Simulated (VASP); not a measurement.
# LiLaO3 in VASP: further runs

LiLaO3 is run at these levels: r2SCAN+D3(BJ); tasks: single point.

All numbers are computed with VASP 6.6.1; they aren't measurements. Logs are shortened: lines on timing, memory, paths and dates and some standing lists are left out, and cuts for length are marked.

**1. The cell of the first run**

The structure is cubic, space group Pm-3m (No. 221). The conventional cell has a = 3.823 Å, b = 3.823 Å, c = 3.823 Å, α = 90.00°, β = 90.00°, γ = 90.00°. Within 2.5 Å of Li (site symmetry m-3m) lie 6 O at 1.91 Å. La (site symmetry m-3m) has 12 O at 2.70 Å and 8 Li at 3.31 Å within 3.6 Å. Within 2.5 Å of O (site symmetry 4/mmm) lie 2 Li at 1.91 Å.

**2. Single point, r2SCAN+D3(BJ)**

The input, POSCAR:

```
LiLaO3
1.0
    3.8226320000      0.0000000000      0.0000000000
    0.0000000000      3.8226320000      0.0000000000
    0.0000000000      0.0000000000      3.8226320000
Li La O
1 1 3
Direct
    0.5000000000      0.5000000000      0.5000000000
    0.0000000000      0.0000000000      0.0000000000
    0.5000000000      0.5000000000      0.0000000000
    0.5000000000      0.0000000000      0.5000000000
    0.0000000000      0.5000000000      0.5000000000
```

The input, INCAR.step1:

```
SYSTEM = LiLaO3
  PREC = Accurate
  ENCUT = 520
  ISMEAR = 1
  SIGMA = 0.1
  LREAL = .FALSE.
  LASPH = .TRUE.
  NELM = 80
  NBANDS = 24
  GGA = PE
  ALGO = Normal
  EDIFF = 1E-4
  LWAVE = .TRUE.
  LCHARG = .FALSE.
```

The input, INCAR.step2:

```
SYSTEM = LiLaO3
  PREC = Accurate
  ENCUT = 520
  EDIFF = 1E-6
  ISMEAR = 1
  SIGMA = 0.1
  LREAL = .FALSE.
  LASPH = .TRUE.
  NELM = 80
  ALGO = Normal
  ISIF = 2
  LWAVE = .FALSE.
  LCHARG = .FALSE.
  METAGGA = R2SCAN
  LMIXTAU = .TRUE.
  IVDW = 12
  VDW_S6 = 1.0
  VDW_S8 = 0.78981345
  VDW_A1 = 0.49484001
  VDW_A2 = 5.73083694
  NBANDS = 24
  ISTART = 1
```

The input, KPOINTS:

```
Automatic mesh
0
G
  5 5 5
  0 0 0
```

Potentials or basis: VASP PAW PBE potentials, release 64 (Li_sv, La, O).

On the command line:

```console
$ cat potpaw_PBE.64/Li_sv/POTCAR potpaw_PBE.64/La/POTCAR potpaw_PBE.64/O/POTCAR > POTCAR
$ cp INCAR.step1 INCAR
$ mpirun -np 1 vasp_std > vasp.out
$ cp INCAR.step2 INCAR
$ mpirun -np 1 vasp_std > vasp.out
```

OUTCAR:

```text
SYSTEM = LiLaO3
   PREC = Accurate
   ENCUT = 520
   EDIFF = 1E-6
   ISMEAR = 1
   LREAL = .FALSE.
   LASPH = .TRUE.
   NELM = 80
   ISIF = 2
   METAGGA = R2SCAN
   IVDW = 12
   ISTART = 1
 IVDW          = 12

 ion  position               nearest neighbor table
   1  0.500  0.500  0.500-   3 1.91   4 1.91   5 1.91   3 1.91   4 1.91   5 1.91
   2  0.000  0.000  0.000-   3 2.70   4 2.70   5 2.70   4 2.70   5 2.70   3 2.70   5 2.70   5 2.70
                             3 2.70   4 2.70   4 2.70   3 2.70
   3  0.500  0.500  0.000-   1 1.91   1 1.91   2 2.70   2 2.70   2 2.70   2 2.70
   4  0.500  0.000  0.500-   1 1.91   1 1.91   2 2.70   2 2.70   2 2.70   2 2.70
   5  0.000  0.500  0.500-   1 1.91   1 1.91   2 2.70   2 2.70   2 2.70   2 2.70

  LATTYP: Found a simple cubic cell.
 ALAT       =     3.8226320000

  Lattice vectors:

 A1 = (   3.8226320000,   0.0000000000,   0.0000000000)
 A2 = (   0.0000000000,   3.8226320000,   0.0000000000)
 A3 = (   0.0000000000,   0.0000000000,   3.8226320000)

Analysis of symmetry for initial positions (statically):
=====================================================================
 Subroutine PRICEL returns:
 Original cell was already a primitive cell.

 Routine SETGRP: Setting up the symmetry group for a
 simple cubic supercell.

 Subroutine GETGRP returns: Found 48 space group operations
 (whereof 48 operations were pure point group operations)
 out of a pool of 48 trial point group operations.

The static configuration has the point symmetry O_h .

Analysis of symmetry for dynamics (positions and initial velocities):
=====================================================================
 Subroutine PRICEL returns:
 Original cell was already a primitive cell.

 Routine SETGRP: Setting up the symmetry group for a
 simple cubic supercell.

 Subroutine GETGRP returns: Found 48 space group operations
 (whereof 48 operations were pure point group operations)
 out of a pool of 48 trial point group operations.

The dynamic configuration has the point symmetry O_h .

 Subroutine INISYM returns: Found 48 space group operations
 (whereof 48 operations are pure point group operations),
 and found     1 'primitive' translations

----------------------------------------------------------------------------------------

                                     Primitive cell

  volume of cell :      55.8583

  direct lattice vectors                    reciprocal lattice vectors
     3.822632000  0.000000000  0.000000000     0.261599861  0.000000000  0.000000000
     0.000000000  3.822632000  0.000000000     0.000000000  0.261599861  0.000000000
     0.000000000  0.000000000  3.822632000     0.000000000  0.000000000  0.261599861

  length of vectors
     3.822632000  3.822632000  3.822632000     0.261599861  0.261599861  0.261599861

  position of ions in fractional coordinates (direct lattice)
     0.500000000  0.500000000  0.500000000
     0.000000000  0.000000000  0.000000000
     0.500000000  0.500000000  0.000000000
     0.500000000  0.000000000  0.500000000
     0.000000000  0.500000000  0.500000000

  ion indices of the primitive-cell ions
   primitive index   ion index
                 1           1
                 2           2
                 3           3
                 4           4
                 5           5

----------------------------------------------------------------------------------------

 KPOINTS: Automatic mesh

Automatic generation of k-mesh.
 Grid dimensions read from file:
 generate k-points for:    5    5    5

 Generating k-lattice:

  Cartesian coordinates                     Fractional coordinates (reciprocal lattice)
     0.052319972  0.000000000  0.000000000     0.200000000  0.000000000  0.000000000
     0.000000000  0.052319972  0.000000000     0.000000000  0.200000000  0.000000000
     0.000000000  0.000000000  0.052319972     0.000000000  0.000000000  0.200000000

  Length of vectors
     0.052319972  0.052319972  0.052319972

  Shift w.r.t. Gamma in fractional coordinates (k-lattice)
     0.000000000  0.000000000  0.000000000

 Subroutine IBZKPT returns following result:
 ===========================================

 Found     10 irreducible k-points:

 Following reciprocal coordinates:
            Coordinates               Weight
  0.000000  0.000000  0.000000      1.000000
  0.200000  0.000000  0.000000      6.000000
  0.400000  0.000000  0.000000      6.000000
  0.200000  0.200000  0.000000     12.000000
  0.400000  0.200000  0.000000     24.000000
  0.400000  0.400000  0.000000     12.000000
  0.200000  0.200000  0.200000      8.000000
  0.400000  0.200000  0.200000     24.000000
  0.400000  0.400000  0.200000     24.000000
  0.400000  0.400000  0.400000      8.000000
   k-points           NKPTS =     10   k-points in BZ     NKDIM =     10   number of bands    NBANDS=     24
   number of dos      NEDOS =    301   number of ions     NIONS =      5
   total plane-waves  NPLWV =  21952
   dimension x,y,z NGX =    28 NGY =   28 NGZ =   28
   dimension x,y,z NGXF=    56 NGYF=   56 NGZF=   56
   ions per type =               1   1   3
   NGX,Y,Z   is equivalent  to a cutoff of  12.18, 12.18, 12.18 a.u.
   NGXF,Y,Z  is equivalent  to a cutoff of  24.35, 24.35, 24.35 a.u.
 SYSTEM =  LiLaO3
   PREC   = accura    normal or accurate (medium, high low for compatibility)
   ISTART =      1    job   : 0-new  1-cont  2-samecut
   ICHARG =      0    charge: 1-file 2-atom 10-const
   ISPIN  =      1    spin polarized calculation?
   LNONCOLLINEAR =      F non collinear calculations
   LSORBIT =      F    spin-orbit coupling
   LASPH  =      T    aspherical Exc in radial PAW
   ENCUT  =  520.0 eV  38.22 Ry    6.18 a.u.   7.11  7.11  7.11*2*pi/ulx,y,z
   NELM   =     80;   NELMIN=  2; NELMDL=  0     # of ELM steps
   EDIFF  = 0.1E-05   stopping-criterion for ELM
   LREAL  =      F    real-space projection
   EDIFFG = 0.1E-04   stopping-criterion for IOM
   NSW    =      0    number of steps for IOM
   IBRION =     -1    ionic relax: 0-MD 1-quasi-New 2-CG
   NFREE  =      0    steps in history (QN), initial steepest desc. (CG)
   ISIF   =      2    stress and relaxation
   ISYM   =      2    0-nonsym 1-usesym 2-fastsym
   POTIM  = 0.5000    time-step for ionic-motion
   TEBEG  =    0.0;   TEEND  =   0.0 temperature during run
   PSTRESS=    0.0 pullay stress
   NELECT =      32.0000    total number of electrons
   NUPDOWN=      -1.0000    fix difference up-down
   EMIN   =  10.00;   EMAX   =-10.00  energy-range for DOS
   EFERMI =   0.00;   METHOD = LEGACY
   ISMEAR =     1;   SIGMA  =   0.10  broadening in eV -4-tet -1-fermi 0-gaus
   EFERMI_NEDOS =   21; number of points for ismear=-14 and -15
   IALGO  =     38    algorithm
   IMIX   =      4    mixing-type and parameters
     AMIX     =   0.40;   BMIX     =  1.00
     AMIX_MAG =   1.60;   BMIX_MAG =  1.00
  volume/ion in A,a.u.               =      11.17        75.39
  Fermi-wavevector in a.u.,A,eV,Ry     =   1.359656  2.569377 25.152602  1.848664
  Thomas-Fermi vector in A             =   2.486385
   LORBIT       =      0    0 simple, 1 ext, 2 COOP (PROOUT), +10 PAW based schemes
   METAGGA = R2SCAN    functional components
   LHFCALC =     F    Hartree Fock is set to
   AEXX    =    0.0000 exact exchange contribution
   IVDW    =    12    specifies the selected vdW correction
   LEPSILON=     F    determine dielectric tensor
   LRPA    =     F    only Hartree local field effects (RPA)
 non-spin polarized calculation
 Methfessel and Paxton  Order N= 1 SIGMA  =   0.10
  energy-cutoff  :      520.00
  volume of cell :       55.86
 maximum number of plane-waves:      1516
   NGX = 15   NGY = 15   NGZ = 15

 number of electron      31.9999994 magnetization

 Free energy of the ion-electron system (eV)
  ---------------------------------------------------
  ext. energy  EPLUGINS =         0.00000000
  ---------------------------------------------------
  free energy    TOTEN  =       -60.48599144 eV

  energy without entropy =      -60.48666281  energy(sigma->0) =      -60.48621523

 E-fermi :   5.0541     XC(G=0): -11.7939

 val. band max:        5.0028411888   @ k =   0.4000   0.2000   0.2000
 cond. band min:       5.0609868004   @ k =   0.4000   0.4000   0.4000
 fundamental gap:      0.0581456116
 Fermi energy:         5.0541101032

 k-point     1 :       0.0000    0.0000    0.0000
  band No.  band energies     occupation
      1     -38.0068      2.00000
      2     -26.1387      2.00000
      3     -12.7810      2.00000
      4     -11.4225      2.00000
      5     -11.4225      2.00000
      6      -9.1811      2.00000
[... 16 lines left out ...]
     23      10.6281      0.00000
     24      10.8243      0.00000

 k-point     2 :       0.2000    0.0000    0.0000
  band No.  band energies     occupation
      1     -38.0060      2.00000
      2     -26.1123      2.00000
      3     -12.9413      2.00000
      4     -11.7334      2.00000
      5     -11.4030      2.00000
      6      -9.1337      2.00000
[... 16 lines left out ...]
     23      10.7375      0.00000
     24      10.7375      0.00000

 k-point     3 :       0.4000    0.0000    0.0000
  band No.  band energies     occupation
      1     -38.0048      2.00000
      2     -26.0688      2.00000
      3     -13.2576      2.00000
      4     -11.9961      2.00000
      5     -11.3720      2.00000
      6      -9.0546      2.00000
[... 16 lines left out ...]
     23      10.7007      0.00000
     24      10.7007      0.00000
[... 136 lines left out ...]
 k-point     9 :       0.4000    0.4000    0.2000
  band No.  band energies     occupation
      1     -38.0022      2.00000
      2     -25.9859      2.00000
      3     -12.6869      2.00000
      4     -12.3958      2.00000
      5     -11.8842      2.00000
      6      -9.2852      2.00000
[... 16 lines left out ...]
     23      10.5390      0.00000
     24      10.6566      0.00000

 k-point    10 :       0.4000    0.4000    0.4000
  band No.  band energies     occupation
      1     -38.0010      2.00000
      2     -25.9525      2.00000
      3     -12.3868      2.00000
      4     -12.0774      2.00000
      5     -12.0774      2.00000
      6      -9.5574      2.00000
[... 16 lines left out ...]
     23      10.6241      0.00000
     24      10.7647      0.00000

------------------------ aborting loop because EDIFF is reached ----------------------------------------

 Edisp (eV)   -0.56278

 E8    (eV) :    -0.1968

  FORCE on cell =-STRESS in cart. coord.  units (eV):
  Direction    XX          YY          ZZ          XY          YZ          ZX
  --------------------------------------------------------------------------------------
  -------------------------------------------------------------------------------------
  Total      -2.34709    -2.34709    -2.34709     0.00000     0.00000     0.00000
  in kB     -67.32131   -67.32131   -67.32131     0.00000     0.00000     0.00000
  external pressure =      -67.32 kB  Pullay stress =        0.00 kB

 VOLUME and BASIS-vectors are now :
 -----------------------------------------------------------------------------
  energy-cutoff  :      520.00
  volume of cell :       55.86
      direct lattice vectors                 reciprocal lattice vectors
     3.822632000  0.000000000  0.000000000     0.261599861  0.000000000  0.000000000
     0.000000000  3.822632000  0.000000000     0.000000000  0.261599861  0.000000000
     0.000000000  0.000000000  3.822632000     0.000000000  0.000000000  0.261599861

 POSITION                                       TOTAL-FORCE (eV/Angst)
 -----------------------------------------------------------------------------------
      1.91132      1.91132      1.91132         0.000000      0.000000      0.000000
      0.00000      0.00000      0.00000         0.000000      0.000000      0.000000
      1.91132      1.91132      0.00000         0.000000      0.000000      0.000000
      1.91132      0.00000      1.91132         0.000000      0.000000      0.000000
      0.00000      1.91132      1.91132         0.000000      0.000000      0.000000
 -----------------------------------------------------------------------------------
    total drift:                               -0.000000     -0.000000      0.000000

  FREE ENERGIE OF THE ION-ELECTRON SYSTEM (eV)
  ---------------------------------------------------
  free  energy   TOTEN  =       -61.0487753675 eV

  energy  without entropy=      -61.0494467428  energy(sigma->0) =      -61.04899916
```

Wall time 2.8 min (1 thread of Intel Xeon 8259CL, shared host); peak memory 0.2 GiB.

What came out:

| Property | Result |
| --- | --- |
| Free energy | -61.0488 eV |
| Band gap on the k mesh | zero (bands 16 and 17 overlap by 0.63 eV) |
| Dispersion energy per atom | -0.113 eV |

Levels at points of the mesh, in eV from the Fermi level:
```
           k point  band 12  band 13  band 14  band 15  band 16  band 17  band 18  band 19  band 20  band 21
(0.00, 0.00, 0.00)    -1.14    -1.14    -1.14     0.39     0.39     0.39     4.39     4.39     5.41     5.57
```

Caveat: the cutoff is under 1.25 times the usual one of these potentials, so pressure, stress and relaxed cells hold a basis-set (Pulay) error; the PAW data sets were made with another functional, which shifts forces and pressure a little; spin-orbit coupling is left out, which moves the levels of the heavy elements.

**3. Single point, r2SCAN+D3(BJ)**

Changes to POSCAR since step 2:

```diff
@@ -12,2 +12,2 @@
     0.5000000000      0.0000000000      0.5000000000
-    0.0000000000      0.5000000000      0.5000000000
+    0.0000000000      0.5000000000      0.4738400139
```

Changes to INCAR.step1 since step 2:

```diff
@@ -7,3 +7,3 @@
   LASPH = .TRUE.
-  NELM = 80
+  NELM = 100
   NBANDS = 24
```

Changes to INCAR.step2 since step 2:

```diff
@@ -3,3 +3,3 @@
   ENCUT = 520
-  EDIFF = 1E-6
+  EDIFF = 1E-7
   ISMEAR = 1
@@ -8,3 +8,3 @@
   LASPH = .TRUE.
-  NELM = 80
+  NELM = 100
   ALGO = Normal
```

The input, KPOINTS:

```
regular mesh
0
G
  5 5 5
  0 0 0
```

Potentials or basis: VASP PAW PBE potentials, release 64 (Li_sv, La, O).

On the command line:

```console
$ cat potpaw_PBE.64/Li_sv/POTCAR potpaw_PBE.64/La/POTCAR potpaw_PBE.64/O/POTCAR > POTCAR
$ cp INCAR.step1 INCAR
$ mpirun -np 1 vasp_std > vasp.out
$ cp INCAR.step2 INCAR
$ mpirun -np 1 vasp_std > vasp.out
```

Wall time 6.6 min (1 thread of Intel Xeon 8259CL, shared host); peak memory 0.22 GiB.

Results (log left out):

```yaml
Free_energy: -61.0383 eV
Largest_force: 0.240 eV/Å
Band_gap_on_the_k_mesh: zero (bands 16 and 17 overlap by 0.61 eV)
Dispersion_energy_per_atom: -0.113 eV
```

Forces in eV/Å, atoms in the order of the input:
```
Li   0.000  0.000 -0.019
La   0.000  0.000  0.002
O    0.000  0.000 -0.240
O    0.000  0.000  0.049
O    0.000  0.000  0.207
```

Levels at points of the mesh, in eV from the Fermi level:
| k point | band 13 | band 14 | band 15 | band 16 | band 17 | band 18 | band 19 | band 20 |
| --- | --- | --- | --- | --- | --- | --- | --- | --- |
| (0.00, 0.00, 0.00) | -1.15 | -1.14 | 0.37 | 0.38 | 0.39 | 4.39 | 4.42 | 5.42 |

Caveat: the cutoff is under 1.25 times the usual one of these potentials, so pressure, stress and relaxed cells hold a basis-set (Pulay) error; the PAW data sets were made with another functional, which shifts forces and pressure a little; spin-orbit coupling is left out, which moves the levels of the heavy elements.

**4. Single point, r2SCAN+D3(BJ)**

Changes to POSCAR since step 3:

```diff
@@ -12,2 +12,2 @@
     0.5000000000      0.0000000000      0.5000000000
-    0.0000000000      0.5000000000      0.4738400139
+    0.0000000000      0.5000000000      0.5261599861
```

The input, INCAR.step1:

```
PREC = Accurate
ENCUT = 520
ISMEAR = 1
SIGMA = 0.1
LREAL = F
LASPH = T
NELM = 100
NBANDS = 24
GGA = PE
ALGO = Normal
EDIFF = 1E-4
LWAVE = T
LCHARG = F
```

The input, INCAR.step2:

```
PREC = Accurate
ENCUT = 520
EDIFF = 1E-7
ISMEAR = 1
SIGMA = 0.1
LREAL = F
LASPH = T
NELM = 100
ALGO = Normal
ISIF = 2
LWAVE = F
LCHARG = T
METAGGA = R2SCAN
LMIXTAU = T
IVDW = 12
VDW_S6 = 1.0
VDW_S8 = 0.78981345
VDW_A1 = 0.49484001
VDW_A2 = 5.73083694
LELF = T
LVHAR = T
NBANDS = 24
ISTART = 1
```

The input, KPOINTS:

```
Automatic mesh
0
Gamma
  5 5 5
```

On the command line:

```console
$ cat potpaw_PBE.64/Li_sv/POTCAR potpaw_PBE.64/La/POTCAR potpaw_PBE.64/O/POTCAR > POTCAR
$ cp INCAR.step1 INCAR
$ mpirun -np 1 vasp_std > vasp.out
$ cp INCAR.step2 INCAR
$ mpirun -np 1 vasp_std > vasp.out
```

Run time: 5.1 min. Hardware: 1 thread of Intel Xeon 8259CL, shared host; peak memory 0.21 GiB.

It converged, with:

* Free energy: -61.0383 eV
* Largest force: 0.240 eV/Å
* Band gap on the k mesh: zero (bands 16 and 17 overlap by 0.61 eV)
* Dispersion energy per atom: -0.113 eV

Forces in eV/Å, atoms in the order of the input:
```
Li   0.000  0.000  0.019
La   0.000  0.000 -0.002
O    0.000  0.000  0.240
O    0.000  0.000 -0.049
O    0.000  0.000 -0.207
```

Levels at points of the mesh, in eV from the Fermi level:
```
           k point  band 12  band 13  band 14  band 15  band 16  band 17  band 18  band 19  band 20  band 21
(0.00, 0.00, 0.00)    -1.15    -1.15    -1.14     0.37     0.38     0.39     4.39     4.42     5.42     5.58
```

Caveat: the cutoff is under 1.25 times the usual one of these potentials, so pressure, stress and relaxed cells hold a basis-set (Pulay) error; the PAW data sets were made with another functional, which shifts forces and pressure a little; spin-orbit coupling is left out, which moves the levels of the heavy elements.
